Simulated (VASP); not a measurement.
# GW on WO3, part 2 of 4

How does the gap of WO3 change from the starting functional to GW? The cell has space group Cmcm, a computed entry that need not be the common form of this compound. The start is a computed cell from the Materials Project.

VASP 6.6.1, plane waves and PAW; the level of theory is named at each step.

Still holding for the runs below: This run has no spin polarisation, although W can carry a moment.

So far. Step 2 (Relaxation): At LDA, with these data sets, the largest force is down to 0.0035 eV/Å.

### 3. Ground state

This step: LDA, spin-orbit coupling, no spin polarisation; plane waves and PAW (W_sv_GW, O_GW) (VASP 6.6.1).

The orbitals come from a self-consistent LDA run with a tight EDIFF and a narrow smearing. KPOINTS_OPT adds the bands along a path, which shows whether the mesh holds the band edges.

INCAR reads:

```
SYSTEM = WO3
PREC = Accurate
ENCUT = 440
EDIFF = 1E-08
NELM = 100
ISMEAR = 0
SIGMA = 0.01
LREAL = .FALSE.
ALGO = Normal
GGA = CA
LNONCOLLINEAR = .TRUE.
MAGMOM = 0 0 0 0 0 0 0 0 0 0 0 0 0 0 0 0 0 0 0 0 0 0 0 0
NBANDS = 80
GGA_COMPAT = .FALSE.
LASPH = .TRUE.
LSORBIT = .TRUE.
LMAXMIX = 4
LORBIT = 11
LWAVE = .TRUE.
LCHARG = .FALSE.
KPAR = 4
```

POSCAR reads:

```
WO3
1.0
    2.7390828700     -2.7407524700      0.0000000000
    2.7390828700      2.7407524700      0.0000000000
    0.0000000000      0.0000000000      7.6975634000
W O
2 6
Direct
    0.5427626603      0.4572373397      0.7500000000
    0.4572373397      0.5427626603      0.2500000000
    0.5000000000      0.5000000000      0.5000000000
    0.5000000000      0.5000000000      0.0000000000
    0.4923503384      0.0057351137      0.2500000000
    0.9942648863      0.5076496616      0.2500000000
    0.5076496616      0.9942648863      0.7500000000
    0.0057351137      0.4923503384      0.7500000000
```

KPOINTS reads:

```
Automatic mesh
0
Gamma
4 4 2
0 0 0
```

KPOINTS_OPT reads:

```
Line mode
8
Line-mode
Reciprocal
  0.00000000   0.00000000   0.00000000 GAMMA
  0.49969550   0.49969550   0.00000000 X

  0.49969550   0.49969550   0.00000000 X
  0.00000000   0.50000000   0.00000000 S

  0.00000000   0.50000000   0.00000000 S
  0.00000000   0.50000000   0.50000000 R

  0.00000000   0.50000000   0.50000000 R
  0.49969550   0.49969550   0.50000000 A

  0.49969550   0.49969550   0.50000000 A
  0.00000000   0.00000000   0.50000000 Z

  0.00000000   0.00000000   0.50000000 Z
  0.00000000   0.00000000   0.00000000 GAMMA

  0.00000000   0.00000000   0.00000000 GAMMA
 -0.50000000   0.50000000   0.00000000 Y

 -0.50000000   0.50000000   0.00000000 Y
 -0.49969550   0.50030450   0.00000000 X1

 -0.49969550   0.50030450   0.00000000 X1
 -0.49969550   0.50030450   0.50000000 A1

 -0.49969550   0.50030450   0.50000000 A1
 -0.50000000   0.50000000   0.50000000 T

 -0.50000000   0.50000000   0.50000000 T
 -0.50000000   0.50000000   0.00000000 Y

  0.00000000   0.00000000   0.50000000 Z
 -0.50000000   0.50000000   0.50000000 T
```

Potentials, in the order of the species: W_sv_GW and O_GW (LDA family, release 64).

The run is started by

```
> mpirun -np 8 vasp_ncl
```

The log of the run:

```text
[banner, memory and clock lines left out]
running    8 mpi-ranks, on    1 nodes
 distrk:  each k-point on    2 cores,    4 groups
 distr:  one band on    1 cores,    2 groups

 POSCAR found type information on POSCAR W O
 POSCAR found :  2 types and       8 ions
 [... a notice as in an earlier step ...]

 LDA part: xc-table for (Slater(with rela. corr.)+CA(PZ))
 , standard interpolation
 POSCAR, INCAR and KPOINTS ok, starting setup
 FFT: planning ... GRIDC
 FFT: planning ... GRID_SOFT
 FFT: planning ... GRID
 WAVECAR not read
 entering main loop
       N       E                     dE             d eps       ncg     rms          rms(c)
DAV:   1     0.746856700283E+03    0.74686E+03   -0.34111E+04  2376   0.140E+03
DAV:   2    -0.389038192639E+02   -0.78576E+03   -0.75003E+03  3256   0.632E+02
DAV:   3    -0.107987519829E+03   -0.69084E+02   -0.68463E+02  2832   0.176E+02
DAV:   4    -0.110336577931E+03   -0.23491E+01   -0.23436E+01  3240   0.327E+01
DAV:   5    -0.110393493226E+03   -0.56915E-01   -0.56899E-01  2928   0.448E+00    0.102E+02
DAV:   6    -0.882530286677E+02    0.22140E+02   -0.10455E+02  3192   0.724E+01    0.146E+02
DAV:   7    -0.901727721859E+02   -0.19197E+01   -0.70219E+00  3128   0.168E+01    0.127E+02
DAV:   8    -0.935144255237E+02   -0.33417E+01   -0.43694E+01  3128   0.478E+01    0.173E+02
DAV:   9    -0.875046893332E+02    0.60097E+01   -0.12906E+01  2920   0.261E+01    0.280E+02
DAV:  10    -0.896984496902E+02   -0.21938E+01   -0.10709E+01  3176   0.195E+01    0.225E+02
DAV:  11    -0.874966060158E+02    0.22018E+01   -0.18755E+00  3208   0.103E+01    0.136E+02
DAV:  12    -0.869460318391E+02    0.55057E+00   -0.13647E+00  3136   0.789E+00    0.467E+01
DAV:  13    -0.869312026306E+02    0.14829E-01   -0.20196E-01  3352   0.333E+00    0.857E+00
DAV:  14    -0.869312388721E+02   -0.36241E-04   -0.85612E-03  3048   0.670E-01    0.771E+00
DAV:  15    -0.869340592183E+02   -0.28203E-02   -0.12905E-03  3280   0.268E-01    0.745E+00
DAV:  16    -0.869266789220E+02    0.73803E-02   -0.63317E-03  3160   0.616E-01    0.152E+00
DAV:  17    -0.869253978789E+02    0.12810E-02   -0.16603E-03  3328   0.278E-01    0.208E-01
DAV:  18    -0.869251384007E+02    0.25948E-03   -0.78604E-05  3248   0.647E-02    0.509E-01
DAV:  19    -0.869246786549E+02    0.45975E-03   -0.10494E-03  3144   0.226E-01    0.206E-01
DAV:  20    -0.869246856754E+02   -0.70205E-05   -0.74119E-05  2904   0.669E-02    0.617E-02
DAV:  21    -0.869246886532E+02   -0.29778E-05   -0.46650E-06  3312   0.144E-02    0.113E-01
DAV:  22    -0.869246847359E+02    0.39173E-05   -0.54242E-06  3224   0.205E-02    0.314E-02
DAV:  23    -0.869246843433E+02    0.39259E-06   -0.15530E-06  3184   0.789E-03    0.290E-02
DAV:  24    -0.869246843175E+02    0.25799E-07   -0.12430E-07  3112   0.320E-03    0.199E-02
DAV:  25    -0.869246844643E+02   -0.14676E-06   -0.60119E-08  2944   0.163E-03    0.937E-04
DAV:  26    -0.869246844713E+02   -0.70131E-08   -0.19037E-09  1408   0.428E-04
   1 F= -.86924684E+02 E0= -.86924684E+02  d E =0.000000E+00  mag=    -0.0000    -0.0000    -0.0000
 Start KPOINTS_OPT (optional k-point list driver)
k-point batch [1-14\96]
       N       E                     dE             ncg
DAV:   1    -0.235714507627E+04   -0.22274E+05     2384
DAV:   2    -0.131629280626E+05   -0.10806E+05     3384
DAV:   3    -0.140533279696E+05   -0.89040E+03     2976
DAV:   4    -0.140930755370E+05   -0.39748E+02     3232
DAV:   5    -0.140941408896E+05   -0.10654E+01     3120
DAV:   6    -0.140941810744E+05   -0.40185E-01     3312
DAV:   7    -0.140941821600E+05   -0.10856E-02     3184
DAV:   8    -0.140941822155E+05   -0.55491E-04     3336
DAV:   9    -0.140941822192E+05   -0.36409E-05     2952
DAV:  10    -0.140941822195E+05   -0.32968E-06     2136
DAV:  11    -0.140941822195E+05   -0.33486E-07     1880
DAV:  12    -0.140941822195E+05   -0.23592E-08     1704
[...]
k-point batch [85-96\96]
       N       E                     dE             ncg
DAV:   1     0.218095720288E+04   -0.20173E+05     2064
DAV:   2    -0.702043530778E+04   -0.92014E+04     2880
DAV:   3    -0.778764105781E+04   -0.76721E+03     2504
DAV:   4    -0.782057915572E+04   -0.32938E+02     2776
DAV:   5    -0.782159047227E+04   -0.10113E+01     2752
DAV:   6    -0.782161786931E+04   -0.27397E-01     2816
DAV:   7    -0.782161874380E+04   -0.87450E-03     2808
DAV:   8    -0.782161878637E+04   -0.42570E-04     2816
DAV:   9    -0.782161878899E+04   -0.26149E-05     2496
DAV:  10    -0.782161878923E+04   -0.24074E-06     1864
DAV:  11    -0.782161878925E+04   -0.18093E-07     1640
DAV:  12    -0.782161878925E+04   -0.12715E-08     1408
 writing wavefunctions
```

It took 4 min on 8 MPI ranks of AMD EPYC 7R43, shared host; peak memory 3 GiB; 31 min of CPU time.

Parts of OUTCAR (step 3):

```text
 Found     14 irreducible k-points:

   k-points           NKPTS =     14   k-points in BZ     NKDIM =     14   number of bands    NBANDS=     80

   dimension x,y,z NGX =    28 NGY =   28 NGZ =   54
   dimension x,y,z NGXF=    56 NGYF=   56 NGZF=  108

   ENCUT  =  440.0 eV  32.34 Ry    5.69 a.u.   6.63  6.63 13.17*2*pi/ulx,y,z

   NELECT =      64.0000    total number of electrons

 E-fermi :   1.4661

 k-point     1 :       0.0000    0.0000    0.0000
  band No.  band energies     occupation
    ...
     60       0.0162      1.00000
     61       0.2334      1.00000
     62       0.2334      1.00000
     63       0.2564      1.00000
     64       0.2564      1.00000
     65       2.0342      0.00000
     66       2.0342      0.00000
     67       2.4049      0.00000
     68       2.4049      0.00000
     69       3.1497      0.00000
    ...

 k-point     2 :       0.2500    0.0000    0.0000
  band No.  band energies     occupation
    ...
     60      -0.0155      1.00000
     61       0.2396      1.00000
     62       0.2396      1.00000
     63       0.5838      1.00000
     64       0.5838      1.00000
     65       2.2251      0.00000
     66       2.2251      0.00000
     67       3.7358      0.00000
     68       3.7358      0.00000
     69       4.0308      0.00000
    ...

  Total       -8.4811302     -8.0374542    -14.4174827      0.0000000     -0.0000000      0.0000000
  in kB     -117.5725824   -111.4219709   -199.8673083      0.0000000     -0.0000000      0.0000000
  external PRESSURE =    -142.9539539 kB  Pullay stress =       0.0000000 kB

  energy-cutoff  :      440.00
  volume of cell :      115.57
      direct lattice vectors                 reciprocal lattice vectors
     2.739082870 -2.740752470  0.000000000     0.182542852 -0.182431652  0.000000000
     2.739082870  2.740752470  0.000000000     0.182542852  0.182431652  0.000000000
     0.000000000  0.000000000  7.697563400     0.000000000  0.000000000  0.129911239

 POSITION                                       TOTAL-FORCE (eV/Angst)
 -----------------------------------------------------------------------------------
      2.73908     -0.23440      5.77317        -0.000000     -0.272462      0.000000
      2.73908      0.23440      1.92439        -0.000000      0.272462     -0.000000
      2.73908      0.00000      3.84878        -0.000000      0.000000      0.000000
      2.73908      0.00000      0.00000        -0.000000      0.000000      0.000000
      1.36430     -1.33369      1.92439        -0.116258     -0.157027      0.000000
      4.11387     -1.33369      1.92439         0.116258     -0.157027      0.000000
      4.11387      1.33369      5.77317         0.116258      0.157027     -0.000000
      1.36430      1.33369      5.77317        -0.116258      0.157027      0.000000
 -----------------------------------------------------------------------------------
    total drift:                                0.000000      0.000000     -0.000000

  FREE ENERGIE OF THE ION-ELECTRON SYSTEM (eV)
  ---------------------------------------------------
  free  energy   TOTEN  =       -86.9246844713 eV

  energy  without entropy=      -86.9246844713  energy(sigma->0) =      -86.92468447

 Spin-Orbit-Coupling matrix elements
 Ion:    1  E_soc:     -3.1482163
 Ion:    2  E_soc:     -3.1482163
 Ion:    3  E_soc:     -0.0008262
 Ion:    4  E_soc:     -0.0008262
 Ion:    5  E_soc:     -0.0008286
 Ion:    6  E_soc:     -0.0008286
 Ion:    7  E_soc:     -0.0008286
 Ion:    8  E_soc:     -0.0008286

 total charge
# of ion       s       p       d       f       tot
--------------------------------------------------
    1        3.206   6.088   2.697   0.251  12.243
    2        3.206   6.088   2.697   0.251  12.243
    3        1.535   3.435   0.000   0.000   4.970
    4        1.535   3.435   0.000   0.000   4.970
    5        1.546   3.433   0.000   0.000   4.979
    6        1.546   3.433   0.000   0.000   4.979
    7        1.546   3.433   0.000   0.000   4.979
    8        1.546   3.433   0.000   0.000   4.979
--------------------------------------------------
tot         15.668  32.778   5.395   0.502  54.342

 magnetization (x)
# of ion       s       p       d       f       tot
--------------------------------------------------
    1        0.000   0.000   0.000   0.000   0.000
    2        0.000   0.000   0.000   0.000   0.000
    3        0.000   0.000   0.000   0.000   0.000
    4       -0.000  -0.000   0.000   0.000  -0.000
    5        0.000   0.000   0.000   0.000   0.000
    6        0.000  -0.000   0.000   0.000  -0.000
    7       -0.000  -0.000   0.000   0.000  -0.000
    8        0.000   0.000   0.000   0.000   0.000
--------------------------------------------------
tot         -0.000  -0.000   0.000   0.000  -0.000

 magnetization (y)
# of ion       s       p       d       f       tot
--------------------------------------------------
    1        0.000   0.000   0.000   0.000   0.000
    2        0.000   0.000   0.000   0.000   0.000
    3        0.000   0.000   0.000   0.000   0.000
    4        0.000   0.000   0.000   0.000   0.000
    5        0.000   0.000   0.000   0.000   0.000
    6        0.000   0.000   0.000   0.000   0.000
    7        0.000   0.000   0.000   0.000   0.000
    8        0.000   0.000   0.000   0.000   0.000
--------------------------------------------------
tot          0.000   0.000   0.000   0.000   0.000

 magnetization (z)
# of ion       s       p       d       f       tot
--------------------------------------------------
    1        0.000   0.000   0.000   0.000   0.000
    2        0.000   0.000   0.000   0.000   0.000
    3        0.000   0.000   0.000   0.000   0.000
    4        0.000   0.000   0.000   0.000   0.000
    5        0.000  -0.000   0.000   0.000  -0.000
    6       -0.000   0.000   0.000   0.000   0.000
    7        0.000  -0.000   0.000   0.000  -0.000
    8       -0.000   0.000   0.000   0.000   0.000
--------------------------------------------------
tot          0.000   0.000   0.000   0.000   0.000

[... 3 parts as in an earlier step ...]

[... 7 further parts left out ...]
```

Numbers from this step:

```
free energy (TOTEN)               : -86.9247 eV
Fermi energy                      : 1.466 eV
pressure                          : -14.30 GPa
least gap on mesh and path        : 0.8162 eV
least direct gap on mesh and path : 1.041 eV
```

The spin moment in the PAW sphere vanishes on all atoms.

On-site spin-orbit energy by atom:

```
atom  on-site spin-orbit energy (eV)
  W1                           -3.15
  W2                           -3.15
  O3                            0.00
  O4                            0.00
  O5                            0.00
  O6                            0.00
  O7                            0.00
  O8                            0.00
```

The highest empty bands on the path are converged less tightly, to about 0.1 eV. Electronic bands along the path, in eV, zero at the valence-band top; v1 is the highest filled band, c1 the lowest empty one:

| point | v4 | v3 | v2 | v1 | c1 | c2 | c3 | c4 |
| --- | --- | --- | --- | --- | --- | --- | --- | --- |
| Γ | -0.98 | -0.98 | -0.96 | -0.96 | 0.82 | 0.82 | 1.19 | 1.19 |
| 0.43 of the way | -0.95 | -0.95 | -0.69 | -0.69 | 2.13 | 2.13 | 2.36 | 2.36 |
| X | -0.02 | -0.02 | 0.00 | 0.00 | 3.66 | 3.66 | 4.01 | 4.01 |
| 0.57 of the way | -0.80 | -0.80 | -0.01 | -0.01 | 2.26 | 2.26 | 3.82 | 3.82 |
| S | -0.97 | -0.97 | -0.02 | -0.02 | 1.02 | 1.02 | 3.79 | 3.79 |
| 0.57 of the way | -1.00 | -1.00 | -0.18 | -0.18 | 1.79 | 1.79 | 3.59 | 3.59 |
| R | -0.52 | -0.52 | -0.52 | -0.52 | 2.75 | 2.75 | 2.75 | 2.75 |
| 0.57 of the way | -0.47 | -0.47 | -0.47 | -0.47 | 3.59 | 3.59 | 3.60 | 3.60 |
| A | -0.24 | -0.24 | -0.24 | -0.24 | 4.21 | 4.21 | 4.21 | 4.21 |
| 0.43 of the way | -0.65 | -0.65 | -0.64 | -0.64 | 3.29 | 3.29 | 3.41 | 3.41 |
| Z | -1.38 | -1.38 | -1.38 | -1.38 | 1.87 | 1.87 | 1.87 | 1.87 |
| 0.43 of the way | -1.36 | -1.36 | -1.26 | -1.26 | 1.61 | 1.61 | 1.76 | 1.76 |
| Γ | -0.98 | -0.98 | -0.96 | -0.96 | 0.82 | 0.82 | 1.19 | 1.19 |
| 0.43 of the way | -0.94 | -0.94 | -0.66 | -0.66 | 2.05 | 2.05 | 2.46 | 2.46 |
| Y | -0.02 | -0.02 | 0.00 | 0.00 | 3.66 | 3.66 | 4.01 | 4.01 |
| 0.43 of the way | -0.02 | -0.02 | 0.00 | 0.00 | 3.66 | 3.66 | 4.01 | 4.01 |
| X1 | -0.02 | -0.02 | 0.00 | 0.00 | 3.66 | 3.66 | 4.01 | 4.01 |
| 0.57 of the way | -0.19 | -0.19 | -0.17 | -0.17 | 3.84 | 3.84 | 4.17 | 4.17 |
| A1 | -0.24 | -0.24 | -0.24 | -0.24 | 4.21 | 4.21 | 4.21 | 4.21 |
| 0.43 of the way | -0.24 | -0.24 | -0.24 | -0.24 | 4.21 | 4.21 | 4.21 | 4.21 |
| T | -0.24 | -0.24 | -0.24 | -0.24 | 4.21 | 4.21 | 4.21 | 4.21 |
| 0.57 of the way | -0.11 | -0.11 | -0.09 | -0.09 | 3.76 | 3.76 | 4.10 | 4.10 |
| Y | -0.02 | -0.02 | 0.00 | 0.00 | 3.66 | 3.66 | 4.01 | 4.01 |
| jump to Z | -1.38 | -1.38 | -1.38 | -1.38 | 1.87 | 1.87 | 1.87 | 1.87 |
| 0.43 of the way | -0.75 | -0.75 | -0.75 | -0.75 | 2.92 | 2.92 | 2.92 | 2.92 |
| T | -0.24 | -0.24 | -0.24 | -0.24 | 4.21 | 4.21 | 4.21 | 4.21 |

Of the projections kept (W, O), the largest for each band there; the rest of the weight can lie on other orbitals:

| point | v4 | v3 | v2 | v1 | c1 | c2 | c3 | c4 |
| --- | --- | --- | --- | --- | --- | --- | --- | --- |
| Γ | O 0.95 | O 0.95 | O 0.93 | O 0.93 | W 0.91 | W 0.91 | W 0.84 | W 0.84 |
| X | O 0.99 | O 0.99 | O 1.00 | O 1.00 | W 0.64 | W 0.64 | W 0.64 | W 0.64 |
| S | O 0.92 | O 0.92 | O 1.00 | O 1.00 | W 0.90 | W 0.90 | W 0.63 | W 0.63 |
| R | O 0.98 | O 0.98 | O 0.98 | O 0.98 | W 0.67 | W 0.67 | W 0.67 | W 0.67 |
| A | O 0.99 | O 0.99 | O 0.99 | O 0.99 | W 0.70 | W 0.70 | W 0.70 | W 0.70 |
| Z | O 0.97 | O 0.97 | O 0.97 | O 0.97 | W 0.71 | W 0.71 | W 0.71 | W 0.71 |

The cell has a gap of 0.816 eV on mesh and path and a pressure of -14.3 GPa, which holds the misfit of the given cell and coordinates with this functional, and any error of cutoff, mesh and data sets. Forces of up to 0.27 eV/Å remain in these settings.

(Part 2 of 4 ends here.)

[Lines on the potential files, build, host, timing and source positions are cut from VASP's logs without a mark.]

[Logs are printed without paths, hosts, clocks, repeated set-up lines and the standing remarks that a program may print on its own settings, such as how far it seeks lower states.]

[Hosts, paths, dates, database ids (printed as entryN), source tags and the programs' standing remarks are cut or masked in the printed files.]

[Pressures printed for these runs are not shown converged in the cutoff: they can be off by several GPa and have the wrong sign.]

[In band tables of VASP the shares of atoms and orbitals are scaled to a sum of 1 inside the atoms' spheres.]
